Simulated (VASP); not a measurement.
# InNi2SbO6: structure and properties in VASP, part 2 of 12

Wanted: the relaxed cell of InNi2SbO6 and its properties. The start is a computed cell from the Materials Project.

VASP 6.6.1; PBEsol, DFT+U (Ni d 5 eV), spin-polarised from an antiferromagnetic start; plane waves and PAW (In_d, Ni, Sb, O).

So far: Starting point; Full relaxation (PBEsol + U).

### 2. Full relaxation (PBEsol + U) (continued)

From OUTCAR (step 2):

```text
ion  position               nearest neighbor table
   1  0.206  0.206  0.206-   9 2.13   8 2.13  10 2.13   7 2.29   6 2.29   5 2.29   2 2.95   3 3.12
                             3 3.12   3 3.12   2 3.54   2 3.54   2 3.54   4 3.78   4 3.78   4 3.78
   2  0.998  0.998  0.998-  10 2.05   8 2.05   9 2.05   7 2.15   6 2.15   5 2.15   1 2.95   4 3.08
                             4 3.08   4 3.08   1 3.54   1 3.54   1 3.54
   3  0.493  0.493  0.493-   5 2.08   7 2.08   6 2.08   8 2.16  10 2.16   9 2.16   4 2.89   1 3.12
                             1 3.12   1 3.12
   4  0.696  0.696  0.696-   6 2.00   7 2.00   5 2.00   8 2.06  10 2.06   9 2.06   3 2.89   2 3.08
                             2 3.08   2 3.08   1 3.78   1 3.78   1 3.78
   5  0.786  0.084  0.413-   4 2.00   3 2.08   2 2.15   1 2.29
   6  0.084  0.413  0.786-   4 2.00   3 2.08   2 2.15   1 2.29
   7  0.413  0.786  0.084-   4 2.00   3 2.08   2 2.15   1 2.29
   8  0.302  0.883  0.615-   2 2.05   4 2.06   1 2.13   3 2.16
   9  0.883  0.615  0.302-   2 2.05   4 2.06   1 2.13   3 2.16
  10  0.615  0.302  0.883-   2 2.05   4 2.06   1 2.13   3 2.16

  LATTYP: Found a trigonal (rhomboedric) cell.
 ALAT       =     5.6432147437
 COS(alpha) =     0.5612452927

 Subroutine GETGRP returns: Found  3 space group operations
 (whereof  3 operations were pure point group operations)

The static configuration has the point symmetry C_3 .

 Found     40 irreducible k-points:

   k-points           NKPTS =     40   k-points in BZ     NKDIM =     40   number of bands    NBANDS=     52

   dimension x,y,z NGX =    42 NGY =   42 NGZ =   42
   dimension x,y,z NGXF=    84 NGYF=   84 NGZF=   84

   ENCUT  =  520.0 eV  38.22 Ry    6.18 a.u.  10.49 10.49 10.49*2*pi/ulx,y,z

   NELECT =      74.0000    total number of electrons

 k-points in reciprocal lattice and weights: Automatic mesh
   0.00000000  0.00000000  0.00000000       0.005
   0.16666667  0.00000000 -0.00000000       0.028
   0.33333333  0.00000000 -0.00000000       0.028
   0.50000000  0.00000000 -0.00000000       0.014
   0.16666667  0.16666667 -0.00000000       0.028
   0.33333333  0.16666667 -0.00000000       0.028
  -0.33333333 -0.00000000 -0.16666667       0.028
   0.50000000  0.16666667 -0.00000000       0.028
   0.50000000  0.00000000 -0.16666667       0.028
[...]
-0.33333333  0.50000000  0.33333333       0.028
   0.50000000  0.50000000  0.50000000       0.005

atom =   2  type =  2  l = 2

 onsite density matrix

spin component  1

  0.9989 -0.0270  0.0000 -0.0071  0.0000
 -0.0270  1.0130 -0.0000 -0.0000 -0.0071
  0.0000 -0.0000  0.9765  0.0000  0.0000
 -0.0071 -0.0000  0.0000  1.0130  0.0270
  0.0000 -0.0071  0.0000  0.0270  0.9989

spin component  2

  0.6976  0.3665  0.0000  0.0857  0.0000
  0.3665  0.4651  0.0000 -0.0000  0.0857
  0.0000  0.0000  0.9741 -0.0000  0.0000
  0.0857 -0.0000 -0.0000  0.4651 -0.3665
  0.0000  0.0857  0.0000 -0.3665  0.6976

 occupancies and eigenvectors

  o =  0.1875  v =  0.0000  0.0000  0.0000  0.0000  0.0000 -0.1352  0.0001 -0.0000  0.8047  0.5780      0.0000  0.0000  0.0000  0.0000  0.0000  0.0000  0.0000  0.0000  0.0000  0.0000
  o =  0.1875  v =  0.0000  0.0000  0.0000  0.0000  0.0000 -0.5780  0.8047  0.0000 -0.0001 -0.1352      0.0000  0.0000  0.0000  0.0000  0.0000  0.0000  0.0000  0.0000  0.0000  0.0000
  o =  0.9741  v =  0.0000  0.0000  0.0000  0.0000  0.0000 -0.0000 -0.0000  1.0000  0.0000 -0.0000      0.0000  0.0000  0.0000  0.0000  0.0000  0.0000  0.0000  0.0000  0.0000  0.0000
  o =  0.9753  v =  0.0000  0.0000  0.0000  0.0000  0.0000  0.1832  0.0000 -0.0000  0.5937 -0.7836      0.0000  0.0000  0.0000  0.0000  0.0000  0.0000  0.0000  0.0000  0.0000  0.0000
  o =  0.9753  v =  0.0000  0.0000  0.0000  0.0000  0.0000  0.7836  0.5937  0.0000 -0.0000  0.1832      0.0000  0.0000  0.0000  0.0000  0.0000  0.0000  0.0000  0.0000  0.0000  0.0000
  o =  0.9765  v = -0.0000 -0.0000  1.0000  0.0000 -0.0000  0.0000  0.0000  0.0000  0.0000  0.0000      0.0000  0.0000  0.0000  0.0000  0.0000  0.0000  0.0000  0.0000  0.0000  0.0000
  o =  0.9771  v = -0.2004 -0.0000  0.0000 -0.6147  0.7629  0.0000  0.0000  0.0000  0.0000  0.0000      0.0000  0.0000  0.0000  0.0000  0.0000  0.0000  0.0000  0.0000  0.0000  0.0000
  o =  0.9771  v =  0.7629  0.6147  0.0000 -0.0000  0.2004  0.0000  0.0000  0.0000  0.0000  0.0000      0.0000  0.0000  0.0000  0.0000  0.0000  0.0000  0.0000  0.0000  0.0000  0.0000
  o =  1.0348  v =  0.1562  0.0000 -0.0000 -0.7888 -0.5945  0.0000  0.0000  0.0000  0.0000  0.0000      0.0000  0.0000  0.0000  0.0000  0.0000  0.0000  0.0000  0.0000  0.0000  0.0000
  o =  1.0348  v = -0.5945  0.7888 -0.0000  0.0000 -0.1562  0.0000  0.0000  0.0000  0.0000  0.0000      0.0000  0.0000  0.0000  0.0000  0.0000  0.0000  0.0000  0.0000  0.0000  0.0000

atom =   3  type =  2  l = 2

 onsite density matrix

spin component  1

  0.7100 -0.3715  0.0000  0.0433  0.0000
 -0.3715  0.4431  0.0000 -0.0000  0.0433
  0.0000  0.0000  0.9772  0.0000  0.0000
  0.0433 -0.0000  0.0000  0.4431  0.3715
  0.0000  0.0433  0.0000  0.3715  0.7100

spin component  2

  0.9934  0.0246  0.0000 -0.0039 -0.0000
  0.0246  1.0117 -0.0000 -0.0000 -0.0039
  0.0000 -0.0000  0.9793 -0.0000  0.0000
 -0.0039 -0.0000 -0.0000  1.0117 -0.0246
 -0.0000 -0.0039  0.0000 -0.0246  0.9934

 occupancies and eigenvectors

  o =  0.1794  v =  0.0666 -0.0000 -0.0000 -0.8173  0.5723  0.0000  0.0000  0.0000  0.0000  0.0000      0.0000  0.0000  0.0000  0.0000  0.0000  0.0000  0.0000  0.0000  0.0000  0.0000
  o =  0.1794  v = -0.5723 -0.8173 -0.0000  0.0000  0.0666  0.0000  0.0000  0.0000  0.0000  0.0000      0.0000  0.0000  0.0000  0.0000  0.0000  0.0000  0.0000  0.0000  0.0000  0.0000
  o =  0.9737  v = -0.0945 -0.0000  0.0000 -0.5762 -0.8118  0.0000  0.0000  0.0000  0.0000  0.0000      0.0000  0.0000  0.0000  0.0000  0.0000  0.0000  0.0000  0.0000  0.0000  0.0000
  o =  0.9737  v =  0.8118 -0.5762  0.0000  0.0000 -0.0945  0.0000  0.0000  0.0000  0.0000  0.0000      0.0000  0.0000  0.0000  0.0000  0.0000  0.0000  0.0000  0.0000  0.0000  0.0000
  o =  0.9760  v =  0.0000  0.0000  0.0000  0.0000  0.0000 -0.1271  0.0000  0.0000 -0.5726 -0.8099      0.0000  0.0000  0.0000  0.0000  0.0000  0.0000  0.0000  0.0000  0.0000  0.0000
  o =  0.9760  v =  0.0000  0.0000  0.0000  0.0000  0.0000 -0.8099  0.5726 -0.0000  0.0000  0.1271      0.0000  0.0000  0.0000  0.0000  0.0000  0.0000  0.0000  0.0000  0.0000  0.0000
  o =  0.9772  v =  0.0000  0.0000  1.0000  0.0000  0.0000  0.0000  0.0000  0.0000  0.0000  0.0000      0.0000  0.0000  0.0000  0.0000  0.0000  0.0000  0.0000  0.0000  0.0000  0.0000
  o =  0.9793  v =  0.0000  0.0000  0.0000  0.0000  0.0000 -0.0000 -0.0000 -1.0000 -0.0000 -0.0000      0.0000  0.0000  0.0000  0.0000  0.0000  0.0000  0.0000  0.0000  0.0000  0.0000
  o =  1.0291  v =  0.0000  0.0000  0.0000  0.0000  0.0000  0.0888 -0.0000  0.0000 -0.8198  0.5657      0.0000  0.0000  0.0000  0.0000  0.0000  0.0000  0.0000  0.0000  0.0000  0.0000
  o =  1.0291  v =  0.0000  0.0000  0.0000  0.0000  0.0000 -0.5657 -0.8198  0.0000  0.0000  0.0888      0.0000  0.0000  0.0000  0.0000  0.0000  0.0000  0.0000  0.0000  0.0000  0.0000

 average (electrostatic) potential at core
       1 -93.0572       2 -84.0506       3 -84.2508       4 -86.3573       5 -68.1491
       6 -68.1491       7 -68.1491       8 -68.0727       9 -68.0727      10 -68.0727

 E-fermi :   6.1911

 spin component 1
 k-point     1 :       0.0000    0.0000    0.0000
  band No.  band energies     occupation
    ...
     33       5.0746      1.00000
     34       5.0746      1.00000
     35       5.1379      1.00000
     36       5.7888      1.00000
     37       5.7888      1.00000
     38       7.4647      0.00000
     39       9.7996      0.00000
     40       9.7996      0.00000
     41      11.0373      0.00000
     42      13.4048      0.00000
    ...

 k-point     2 :       0.1667    0.0000   -0.0000
  band No.  band energies     occupation
    ...
     33       4.7636      1.00000
     34       4.9522      1.00000
     35       5.1130      1.00000
     36       5.7003      1.00000
     37       5.8157      1.00000
     38       8.0672      0.00000
     39       9.7409      0.00000
     40       9.7910      0.00000
     41      11.1973      0.00000
     42      13.1087      0.00000
    ...

 k-point     3 :       0.3333    0.0000   -0.0000
  band No.  band energies     occupation
    ...
     33       4.6884      1.00000
     34       4.8125      1.00000
     35       4.9579      1.00000
     36       5.6178      1.00000
     37       5.8693      1.00000
     38       8.9339      0.00000
     39       9.6867      0.00000
     40       9.8566      0.00000
     41      11.0586      0.00000
     42      12.9376      0.00000
    ...

 k-point     4 :       0.5000    0.0000   -0.0000
  band No.  band energies     occupation
    ...
     33       4.5724      1.00000
     34       4.8523      1.00000
     35       4.9223      1.00000
     36       5.5856      1.00000
     37       5.8857      1.00000
     38       9.2631      0.00000
     39       9.6428      0.00000
     40      10.0391      0.00000
     41      10.7542      0.00000
     42      13.1669      0.00000
    ...

 k-point     5 :       0.1667    0.1667   -0.0000
  band No.  band energies     occupation
    ...
     33       4.7456      1.00000
     34       4.9843      1.00000
     35       5.1548      1.00000
     36       5.6760      1.00000
     37       5.7548      1.00000
     38       8.2068      0.00000
     39       9.6910      0.00000
     40       9.8273      0.00000
     41      11.2179      0.00000
     42      13.1037      0.00000
    ...

 k-point     6 :       0.3333    0.1667   -0.0000
  band No.  band energies     occupation
    ...
     33       4.7374      1.00000
     34       4.8804      1.00000
     35       5.0887      1.00000
     36       5.6078      1.00000
     37       5.8097      1.00000
     38       8.8064      0.00000
     39       9.7158      0.00000
     40       9.8631      0.00000
     41      11.1944      0.00000
     42      12.9933      0.00000
    ...

  Total        0.0016797      0.0016797     -0.0266342     -0.0003142      0.0000000      0.0000000
  in kB        0.0246774      0.0246774     -0.3912866     -0.0046161      0.0000000      0.0000000
  external PRESSURE =      -0.1139773 kB  Pullay stress =       0.0000000 kB

  energy-cutoff  :      520.00
  volume of cell :      109.06
      direct lattice vectors                 reciprocal lattice vectors
     2.599106035  1.500641978  4.660252569     0.192370798  0.111068841  0.071526882
    -2.599147092  1.500570865  4.660252569    -0.192373837  0.111063577  0.071526882
     0.000041057 -3.001212842  4.660252569     0.000003039 -0.222132418  0.071526882

 POSITION                                       TOTAL-FORCE (eV/Angst)
 -----------------------------------------------------------------------------------
      0.00000      0.00000      2.88706         0.000000     -0.000000      0.005254
      0.00000      0.00000     13.97513         0.000000     -0.000000      0.001515
      0.00000      0.00000      6.91345        -0.000000     -0.000000     -0.004807
      0.00000      0.00000      9.74014        -0.000000     -0.000000      0.000166
      1.79734      0.08721      5.97444         0.006157      0.002175     -0.000833
     -0.82314     -1.60014      5.97444        -0.001195     -0.006420     -0.000833
     -0.97419      1.51293      5.97444        -0.004962      0.004245     -0.000833
     -1.51370     -0.10088      8.37503        -0.000053     -0.004510      0.000123
      0.66949      1.36134      8.37503        -0.003879      0.002301      0.000123
      0.84422     -1.26046      8.37503         0.003932      0.002209      0.000123
 -----------------------------------------------------------------------------------
    total drift:                               -0.000000     -0.000000     -0.002489

  FREE ENERGIE OF THE ION-ELECTRON SYSTEM (eV)
  ---------------------------------------------------
  free  energy   TOTEN  =       -60.4561207176 eV

  energy  without entropy=      -60.4561207176  energy(sigma->0) =      -60.45612072

 reached required accuracy - stopping structural energy minimisation

 total charge
# of ion       s       p       d       tot
------------------------------------------
    1        0.641   0.655  10.073  11.369
    2        0.364   0.477   8.270   9.112
    3        0.351   0.449   8.245   9.045
    4        0.955   1.049   0.271   2.275
    5        1.559   3.445   0.000   5.005
    6        1.559   3.445   0.000   5.005
    7        1.559   3.445   0.000   5.005
    8        1.559   3.461   0.000   5.020
    9        1.559   3.461   0.000   5.020
   10        1.559   3.461   0.000   5.020
--------------------------------------------------
tot         11.666  23.349  26.859  61.875

 magnetization (x)
# of ion       s       p       d       tot
------------------------------------------
    1        0.002   0.001   0.001   0.003
    2        0.002   0.000   1.699   1.701
    3       -0.002  -0.000  -1.705  -1.707
    4       -0.002  -0.000  -0.001  -0.003
    5       -0.001   0.006   0.000   0.005
    6       -0.001   0.006   0.000   0.005
    7       -0.001   0.006   0.000   0.005
    8        0.001  -0.005   0.000  -0.004
    9        0.001  -0.005   0.000  -0.004
   10        0.001  -0.005   0.000  -0.004
--------------------------------------------------
tot          0.000   0.005  -0.005  -0.001

[... 6 further parts left out ...]
```

The magnetic state follows from one typed start and may not be the lowest. The gap is read on the k-mesh alone, so it is an upper bound where the band edges lie off the mesh. The PAW data sets were made with PBE, which is usual practice but a small mismatch for other functionals. The run keeps the 3 symmetry operations of its start, so it cannot find a distortion of lower symmetry.

The steps of the relaxation:

| step | energy less that of the first step (eV) | largest force (eV/Å) | pressure (GPa) | volume (Å³) |
| --- | --- | --- | --- | --- |
| 1 | 0.0000 | 0.1808 | -7.85 | 114.87 |
| 2 | -0.0455 | 0.5746 | 7.88 | 105.77 |
| 3 | -0.1356 | 0.3384 | 0.20 | 109.71 |
| 4 | -0.1556 | 0.1721 | 0.11 | 109.31 |
| 5 | -0.1571 | 0.1921 | 0.13 | 109.17 |
| 6 | -0.1638 | 0.1029 | -0.11 | 109.18 |
| 7 | -0.1644 | 0.1717 | -0.17 | 109.18 |
| 8 | -0.1658 | 0.1051 | 0.10 | 109.00 |
| 9 | -0.1659 | 0.0523 | 0.03 | 109.04 |
| 10 | -0.1662 | 0.0137 | 0.01 | 109.05 |
| 11 | -0.1662 | 0.0119 | 0.00 | 109.05 |
| 12 | -0.1662 | 0.0066 | -0.01 | 109.06 |

| conventional cell, symmetrised | before | after | change |
| --- | --- | --- | --- |
| a (Å) | 5.286 | 5.198 | -1.7 % |
| b (Å) | 5.286 | 5.198 | -1.7 % |
| c (Å) | 14.240 | 13.981 | -1.8 % |
| volume (Å³/atom) | 11.49 | 10.91 | -5.1 % |

The atoms that moved most (Å, as changes of fractional coordinates times the final cell):

| atom | dx | dy | dz | length |
| --- | --- | --- | --- | --- |
| O10 | 0.031 | 0.013 | -0.014 | 0.036 |
| O9 | -0.027 | 0.020 | -0.014 | 0.036 |
| O8 | -0.004 | -0.033 | -0.014 | 0.036 |
| O6 | 0.032 | 0.015 | -0.006 | 0.036 |
| O5 | -0.029 | 0.020 | -0.006 | 0.036 |
| O7 | -0.003 | -0.035 | -0.006 | 0.036 |
| Ni3 | 0.000 | 0.000 | 0.018 | 0.018 |
| Ni2 | 0.000 | 0.000 | 0.017 | 0.017 |

The relaxed structure:

```xyz
10
Lattice="2.5991 1.5006 4.6603 -2.5991 1.5006 4.6603 0.0000 -3.0012 4.6603" Properties=species:S:1:pos:R:3 pbc="T T T"
In    0.0000    0.0000    2.8871
Ni    0.0000    0.0000   13.9751
Ni    0.0000    0.0000    6.9134
Sb    0.0000    0.0000    9.7401
O     1.7973    0.0872    5.9744
O    -0.8231   -1.6001    5.9744
O    -0.9742    1.5129    5.9744
O    -1.5137   -0.1009    8.3750
O     0.6695    1.3613    8.3750
O     0.8442   -1.2605    8.3750
```

This step gave:

| Quantity | Value |
| --- | --- |
| electrons | 74 |
| bands | 52 |
| irreducible k-points | 40 |
| symmetry operations | 3 |
| free energy (TOTEN) | -60.4561 eV |
| Fermi energy | 6.191 eV |
| pressure | -0.01140 GPa |
| metallic | no |
| valence top at k | -0.3333, 0.1667, 0 |
| conduction bottom at k | 0, 0, 0 |
| least direct gap at k | 0, 0, 0 |
| SCF cycles over all ionic steps | 111 |
| gap on the k-mesh | 1.578 eV |
| least direct gap on the k-mesh | 1.676 eV |

Spin moment in the PAW sphere by atom:

| atom | spin moment in the PAW sphere (μB) |
| --- | --- |
| In1 | 0.00 |
| Ni2 | 1.70 |
| Ni3 | -1.71 |
| Sb4 | 0.00 |
| O5 | 0.01 |
| O6 | 0.01 |
| O7 | 0.01 |
| O8 | 0.00 |
| O9 | 0.00 |
| O10 | 0.00 |

It ends with a largest force of 0.007 eV/Å and a pressure of -0.01 GPa.

Measured cost of this study's runs, whether or not they are used above (VASP, PBEsol+U, spin-polarised, InNi2SbO6, 10 atoms), all on 8 MPI ranks of Intel Xeon 6975P-C (Granite Rapids), shared host:

| run | k-mesh | cutoff | runs | wall time |
| --- | --- | --- | --- | --- |
| cell relaxation | 6×6×6 | 520 eV | 2 | 63 s to 5.8 min each |
| SCF | 6×6×6 | 520 eV | 8 | 49 to 68 s each |
| SCF and bands | 6×6×6 | 520 eV | 1 | 2.5 min |
| SCF and DOS | 9×9×9 | 520 eV | 1 | 3.6 min |
| finite displacements | 6×6×6 | 520 eV | 1 | 47 min |
| SCF and optical response | 9×9×9 | 520 eV | 1 | 6.4 min |
| SCF | 6×6×6 | 450 eV | 1 | 48 s |

(Continued in part 3 of 12.)

[Lines on the potential files, build, host, timing and source positions are cut from VASP's logs without a mark.]

[Logs are printed without paths, hosts, clocks, repeated set-up lines and the standing remarks that a program may print on its own settings, such as how far it seeks lower states.]

[Hosts, paths, dates, database ids (printed as entryN), source tags and the programs' standing remarks are cut or masked in the printed files.]

[A measured line is paired with the nearest computed mode of its activity, which favours agreement.]

[In band tables of VASP the shares of atoms and orbitals are scaled to a sum of 1 inside the atoms' spheres.]
